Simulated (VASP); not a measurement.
# Ca4Al6WO16 (I-43m) in VASP: electric field gradients with r2SCAN

Aim: the electric field gradients of Ca4Al6WO16 with r2SCAN.

Everything below comes from runs of VASP 6.6.1. Logs are shortened: lines on timing, memory, paths and dates and some standing lists are left out, and cuts for length are marked.

## (1) The cell of the first run

It takes space group I-43m (No. 217, cubic). Conventional cell: a = 9.460 Å, b = 9.460 Å, c = 9.460 Å, α = 90.00°, β = 90.00°, γ = 90.00°. Ca (site symmetry 3m) has 7 O at 2.27 to 3.07 Å within 3.1 Å. Within 2.3 Å of Al (site symmetry -4) lie 4 O at 1.76 Å. W (site symmetry -43m) has 4 O at 1.81 Å within 2.4 Å. O (site symmetry m) has 2 Al at 1.76 Å and 1 Ca at 2.34 Å within 2.4 Å. O (site symmetry 3m) has 1 W at 1.81 Å and 1 Ca at 2.27 Å within 2.4 Å.

## (2) Electric field gradients, r2SCAN

File POSCAR:

```
Ca4Al6WO16
1.0
   -4.7301050000      4.7301050000      4.7301050000
    4.7301050000     -4.7301050000      4.7301050000
    4.7301050000      4.7301050000     -4.7301050000
Ca Al W O
4 6 1 16
Direct
    0.0000000000      0.0000000000      0.4980050000
    0.0000000000      0.4980050000      0.0000000000
    0.5019950000      0.5019950000      0.5019950000
    0.4980050000      0.0000000000      0.0000000000
    0.5000000000      0.2500000000      0.7500000000
    0.7500000000      0.2500000000      0.5000000000
    0.7500000000      0.5000000000      0.2500000000
    0.2500000000      0.5000000000      0.7500000000
    0.2500000000      0.7500000000      0.5000000000
    0.5000000000      0.7500000000      0.2500000000
    0.0000000000      0.0000000000      0.0000000000
    0.6931210000      0.3028630000      0.3028630000
    0.6097420000      0.6097420000      0.3068790000
    0.6097420000      0.3068790000      0.6097420000
    0.6971370000      0.0000000000      0.3902580000
    0.6971370000      0.3902580000      0.0000000000
    0.3028630000      0.6931210000      0.3028630000
    0.3902580000      0.0000000000      0.6971370000
    0.0000000000      0.6971370000      0.3902580000
    0.0000000000      0.3902580000      0.6971370000
    0.3902580000      0.6971370000      0.0000000000
    0.3028630000      0.3028630000      0.6931210000
    0.7791170000      0.7791170000      0.7791170000
    0.0000000000      0.0000000000      0.2208830000
    0.2208830000      0.0000000000      0.0000000000
    0.0000000000      0.2208830000      0.0000000000
    0.3068790000      0.6097420000      0.6097420000
```

File INCAR.step1:

```
SYSTEM = Ca4Al6WO16
PREC = Accurate ; ENCUT = 520
ISMEAR = -1 ; SIGMA = 0.02
LREAL = Auto ; LASPH = .TRUE.
NELM = 100 ; NBANDS = 103
GGA = PE ; ALGO = Normal
EDIFF = 1E-4 ; LWAVE = .TRUE.
LCHARG = .FALSE.
```

File INCAR.step2:

```
SYSTEM = Ca4Al6WO16
PREC = Accurate ; ENCUT = 520
EDIFF = 1E-8 ; ISMEAR = -1
SIGMA = 0.02 ; LREAL = Auto
LASPH = .TRUE. ; NELM = 100
ALGO = Normal ; ISIF = 2
LWAVE = .FALSE. ; LCHARG = .FALSE.
METAGGA = R2SCAN ; LMIXTAU = .TRUE.
LEFG = .TRUE. ; NBANDS = 103
ISTART = 1
```

File KPOINTS:

```
Automatic mesh
0
G
  3 3 3
  0 0 0
```

Potentials or basis: VASP PAW PBE potentials, release 64 (Ca_sv, Al, W_sv, O).

Run with:

```console
> cat potpaw_PBE.64/Ca_sv/POTCAR potpaw_PBE.64/Al/POTCAR potpaw_PBE.64/W_sv/POTCAR potpaw_PBE.64/O/POTCAR > POTCAR
> cp INCAR.step1 INCAR
> mpirun -np 1 vasp_std > vasp.out
> cp INCAR.step2 INCAR
> mpirun -np 1 vasp_std > vasp.out
```

OUTCAR:

```text
SYSTEM = Ca4Al6WO16
   PREC = Accurate
   ENCUT = 520
   EDIFF = 1E-8
   ISMEAR = -1
   LREAL = Auto
   LASPH = .TRUE.
   NELM = 100
   ISIF = 2
   METAGGA = R2SCAN
   ISTART = 1

 ion  position               nearest neighbor table
   1  0.000  0.000  0.498-  24 2.27  19 2.34  15 2.34  22 2.34
   2  0.000  0.498  0.000-  26 2.27  20 2.34  16 2.34  17 2.34
   3  0.502  0.502  0.502-  23 2.27  14 2.34  27 2.34  13 2.34
   4  0.498  0.000  0.000-  25 2.27  21 2.34  18 2.34  12 2.34
   5  0.500  0.250  0.750-  18 1.76  16 1.76  22 1.76  14 1.76   7 3.34   8 3.34   6 3.34   9 3.34
[... 14 lines left out ...]
  14  0.610  0.307  0.610-   6 1.76   5 1.76   3 2.34
  15  0.697  0.000  0.390-   6 1.76  10 1.76   1 2.34
  16  0.697  0.390  0.000-   5 1.76   7 1.76   2 2.34
  17  0.303  0.693  0.303-   9 1.76  10 1.76   2 2.34
  18  0.390  0.000  0.697-   5 1.76   9 1.76   4 2.34
  19  0.000  0.697  0.390-   7 1.76   9 1.76   1 2.34
  20  0.000  0.390  0.697-   8 1.76   6 1.76   2 2.34
  21  0.390  0.697  0.000-   8 1.76  10 1.76   4 2.34
  22  0.303  0.303  0.693-   5 1.76   8 1.76   1 2.34
  23  0.779  0.779  0.779-  11 1.81   3 2.27
  24  0.000  0.000  0.221-  11 1.81   1 2.27
  25  0.221  0.000  0.000-  11 1.81   4 2.27
  26  0.000  0.221  0.000-  11 1.81   2 2.27
  27  0.307  0.610  0.610-   9 1.76   8 1.76   3 2.34

  LATTYP: Found a body centered cubic cell.
 ALAT       =     9.4602100000

  Lattice vectors:

 A1 = (  -4.7301050000,   4.7301050000,   4.7301050000)
 A2 = (   4.7301050000,  -4.7301050000,   4.7301050000)
 A3 = (   4.7301050000,   4.7301050000,  -4.7301050000)

Analysis of symmetry for initial positions (statically):
=====================================================================
 Subroutine PRICEL returns:
 Original cell was already a primitive cell.

 Routine SETGRP: Setting up the symmetry group for a
 body centered cubic supercell.

 Subroutine GETGRP returns: Found 24 space group operations
 (whereof 24 operations were pure point group operations)
 out of a pool of 48 trial point group operations.

The static configuration has the point symmetry T_d .

Analysis of symmetry for dynamics (positions and initial velocities):
=====================================================================
[... 592 lines left out ...]

  FORCE on cell =-STRESS in cart. coord.  units (eV):
  Direction    XX          YY          ZZ          XY          YZ          ZX
  --------------------------------------------------------------------------------------
  -------------------------------------------------------------------------------------
  Total      -10.2724075    -10.2724075    -10.2724075     -0.0000000     -0.0000000     -0.0000000
  in kB      -38.8785883    -38.8785883    -38.8785883     -0.0000000     -0.0000000     -0.0000000
  external PRESSURE =     -38.8785883 kB  Pullay stress =       0.0000000 kB

 VOLUME and BASIS-vectors are now :
 -----------------------------------------------------------------------------
  energy-cutoff  :      520.00
  volume of cell :      423.32
      direct lattice vectors                 reciprocal lattice vectors
    -4.730105000  4.730105000  4.730105000     0.000000000  0.105705899  0.105705899
     4.730105000 -4.730105000  4.730105000     0.105705899  0.000000000  0.105705899
     4.730105000  4.730105000 -4.730105000     0.105705899  0.105705899  0.000000000

 POSITION                                       TOTAL-FORCE (eV/Angst)
 -----------------------------------------------------------------------------------
      2.35562      2.35562     -2.35562         0.045644      0.045644     -0.045644
      2.35562     -2.35562      2.35562         0.045644     -0.045644      0.045644
      2.37449      2.37449      2.37449        -0.045644     -0.045644     -0.045644
     -2.35562      2.35562      2.35562        -0.045644      0.045644      0.045644
      2.36505      4.73011      0.00000        -0.000000     -0.000000      0.000000
      0.00000      4.73011      2.36505        -0.000000     -0.000000      0.000000
[... 19 lines left out ...]
      1.04480     -1.04480      1.04480        -0.734170      0.734170     -0.734170
      4.31672      1.45157      1.45157         0.161073     -0.080913     -0.080913
 -----------------------------------------------------------------------------------
    total drift:                               -0.000045     -0.000045     -0.000046

  FREE ENERGIE OF THE ION-ELECTRON SYSTEM (eV)
  ---------------------------------------------------
  free  energy   TOTEN  =      -301.4196072076 eV

  energy  without entropy=     -301.4196072076  energy(sigma->0) =     -301.41960721

 Electric field gradients (V/A^2)
---------------------------------------------------------------------
 ion       V_xx      V_yy      V_zz      V_xy      V_xz      V_yz
---------------------------------------------------------------------
   1      -0.000    -0.000     0.000    16.120   -16.119   -16.119
   2      -0.000     0.000    -0.000   -16.119    16.120   -16.119
   3      -0.000    -0.000     0.000    16.120    16.120    16.120
   4       0.000    -0.000    -0.000   -16.119   -16.119    16.120
   5      12.209    -6.105    -6.105    -0.000    -0.000    -0.000
   6      -6.105    -6.105    12.209    -0.000    -0.000    -0.000
[... 19 lines left out ...]
  26      -0.000     0.001    -0.000    -7.220     7.224    -7.220
  27     -11.067     5.534     5.534    -4.113    -4.113   -19.713
---------------------------------------------------------------------

 Electric field gradients after diagonalization (V/A^2)
 (convention: |V_zz| > |V_xx| > |V_yy|)
----------------------------------------------------------------------
 ion       V_xx      V_yy      V_zz     asymmetry (V_yy - V_xx)/ V_zz
----------------------------------------------------------------------
   1     -16.120   -16.118    32.239       0.000
   2     -16.120   -16.118    32.239       0.000
   3     -16.120   -16.120    32.239       0.000
   4     -16.120   -16.118    32.239       0.000
   5      -6.105    -6.105    12.209       0.000
   6      -6.105    -6.105    12.209       0.000
[... 19 lines left out ...]
  26      -7.224    -7.219    14.443       0.000
  27     -18.645    -6.602    25.247       0.477
----------------------------------------------------------------------

           NMR quadrupolar parameters

 Cq : quadrupolar parameter    Cq=e*Q*V_zz/h
 eta: asymmetry parameters     (V_yy - V_xx)/ V_zz
 Q  : nuclear electric quadrupole moment in mb (millibarn)
----------------------------------------------------------------------
 ion       Cq(MHz)       eta       Q (mb)
----------------------------------------------------------------------
   1       0.078       0.000       1.000
   2       0.078       0.000       1.000
   3       0.078       0.000       1.000
   4       0.078       0.000       1.000
   5       0.030       0.000       1.000
   6       0.030       0.000       1.000
[... 19 lines left out ...]
  26       0.035       0.000       1.000
  27       0.061       0.477       1.000
----------------------------------------------------------------------
```

OUTCAR.step1:

```text
SYSTEM = Ca4Al6WO16
   PREC = Accurate
   ENCUT = 520
   ISMEAR = -1
   LREAL = Auto
   LASPH = .TRUE.
   NELM = 100
[... 680 lines left out ...]
      0.00000      4.73011      2.36505         0.000000     -0.000000     -0.000000
[... 19 lines left out ...]
      1.04480     -1.04480      1.04480        -0.459645      0.459645     -0.459645
      4.31672      1.45157      1.45157        -0.001326      0.002223      0.002223
 -----------------------------------------------------------------------------------
    total drift:                               -0.000006     -0.000006     -0.000007

  FREE ENERGIE OF THE ION-ELECTRON SYSTEM (eV)
  ---------------------------------------------------
  free  energy   TOTEN  =      -202.0488866631 eV

  energy  without entropy=     -202.0488866631  energy(sigma->0) =     -202.04888666
```

It took 27 min on 1 thread of Intel Xeon Platinum 8375C at 2.90GHz (Ice Lake), shared host; peak memory 0.74 GiB.

What came out:

```yaml
Free_energy: -301.4196 eV
Pressure: -3.9 GPa
Largest_force: 1.272 eV/Å
Band_gap_on_the_k_mesh: 4.40 eV
Largest_electric_field_gradient_by_atom: Ca +32.2; Al +12.2; W -0.0; O +25.2, +25.3, +14.4 (each value once) V/Å²
```

Forces in eV/Å, atoms in the order of the input:
```
Ca   0.046  0.046 -0.046
Ca   0.046 -0.046  0.046
Ca  -0.046 -0.046 -0.046
Ca  -0.046  0.046  0.046
Al   0.000  0.000  0.000
Al   0.000  0.000  0.000
Al   0.000  0.000  0.000
Al   0.000  0.000  0.000
Al   0.000  0.000  0.000
Al   0.000  0.000  0.000
W    0.000  0.000  0.000
O    0.161  0.081  0.081
O   -0.081 -0.081  0.161
O   -0.081  0.161 -0.081
O    0.081 -0.161 -0.081
O    0.081 -0.081 -0.161
O    0.081  0.161  0.081
O   -0.081 -0.161  0.081
O   -0.161  0.081 -0.081
O   -0.161 -0.081  0.081
O   -0.081  0.081 -0.161
O    0.081  0.081  0.161
O    0.734  0.734  0.734
O   -0.734 -0.734  0.734
O    0.734 -0.734 -0.734
O   -0.734  0.734 -0.734
O    0.161 -0.081 -0.081
```

Electric field gradients, principal values (V/Å²):
| atom | least | middle | greatest (by size) |
| --- | --- | --- | --- |
| 1 Ca | -16.118 | -16.120 | 32.239 |
| 2 Ca | -16.118 | -16.120 | 32.239 |
| 3 Ca | -16.120 | -16.120 | 32.239 |
| 4 Ca | -16.118 | -16.120 | 32.239 |
| 5 Al | -6.105 | -6.105 | 12.209 |
| 6 Al | -6.105 | -6.105 | 12.209 |
| 7 Al | -6.105 | -6.105 | 12.209 |
| 8 Al | -6.105 | -6.105 | 12.209 |
| 9 Al | -6.105 | -6.105 | 12.209 |
| 10 Al | -6.105 | -6.105 | 12.209 |
| 11 W | 0.000 | 0.000 | 0.000 |
| 12 O | -6.599 | -18.649 | 25.248 |
| 13 O | -6.602 | -18.645 | 25.247 |
| 14 O | -6.602 | -18.645 | 25.247 |
| 15 O | -6.601 | -18.650 | 25.251 |
| 16 O | -6.601 | -18.650 | 25.251 |
| 17 O | -6.599 | -18.649 | 25.248 |
| 18 O | -6.601 | -18.650 | 25.251 |
| 19 O | -6.601 | -18.650 | 25.251 |
| 20 O | -6.601 | -18.650 | 25.251 |
| 21 O | -6.601 | -18.650 | 25.251 |
| 22 O | -6.599 | -18.649 | 25.248 |
| 23 O | -7.222 | -7.222 | 14.445 |
| 24 O | -7.219 | -7.224 | 14.443 |
| 25 O | -7.219 | -7.224 | 14.443 |
| 26 O | -7.219 | -7.224 | 14.443 |
| 27 O | -6.602 | -18.645 | 25.247 |

Caveat: the cell stands under tension; without QUAD_EFG the Cq values of the log hold for a quadrupole moment of 1 mb, not for the nuclei; the PAW data sets were made with another functional, which shifts forces and pressure a little; spin-orbit coupling is left out, which moves the levels of the heavy elements; an odd mesh through Γ misses points on the zone boundary, where band edges can lie.
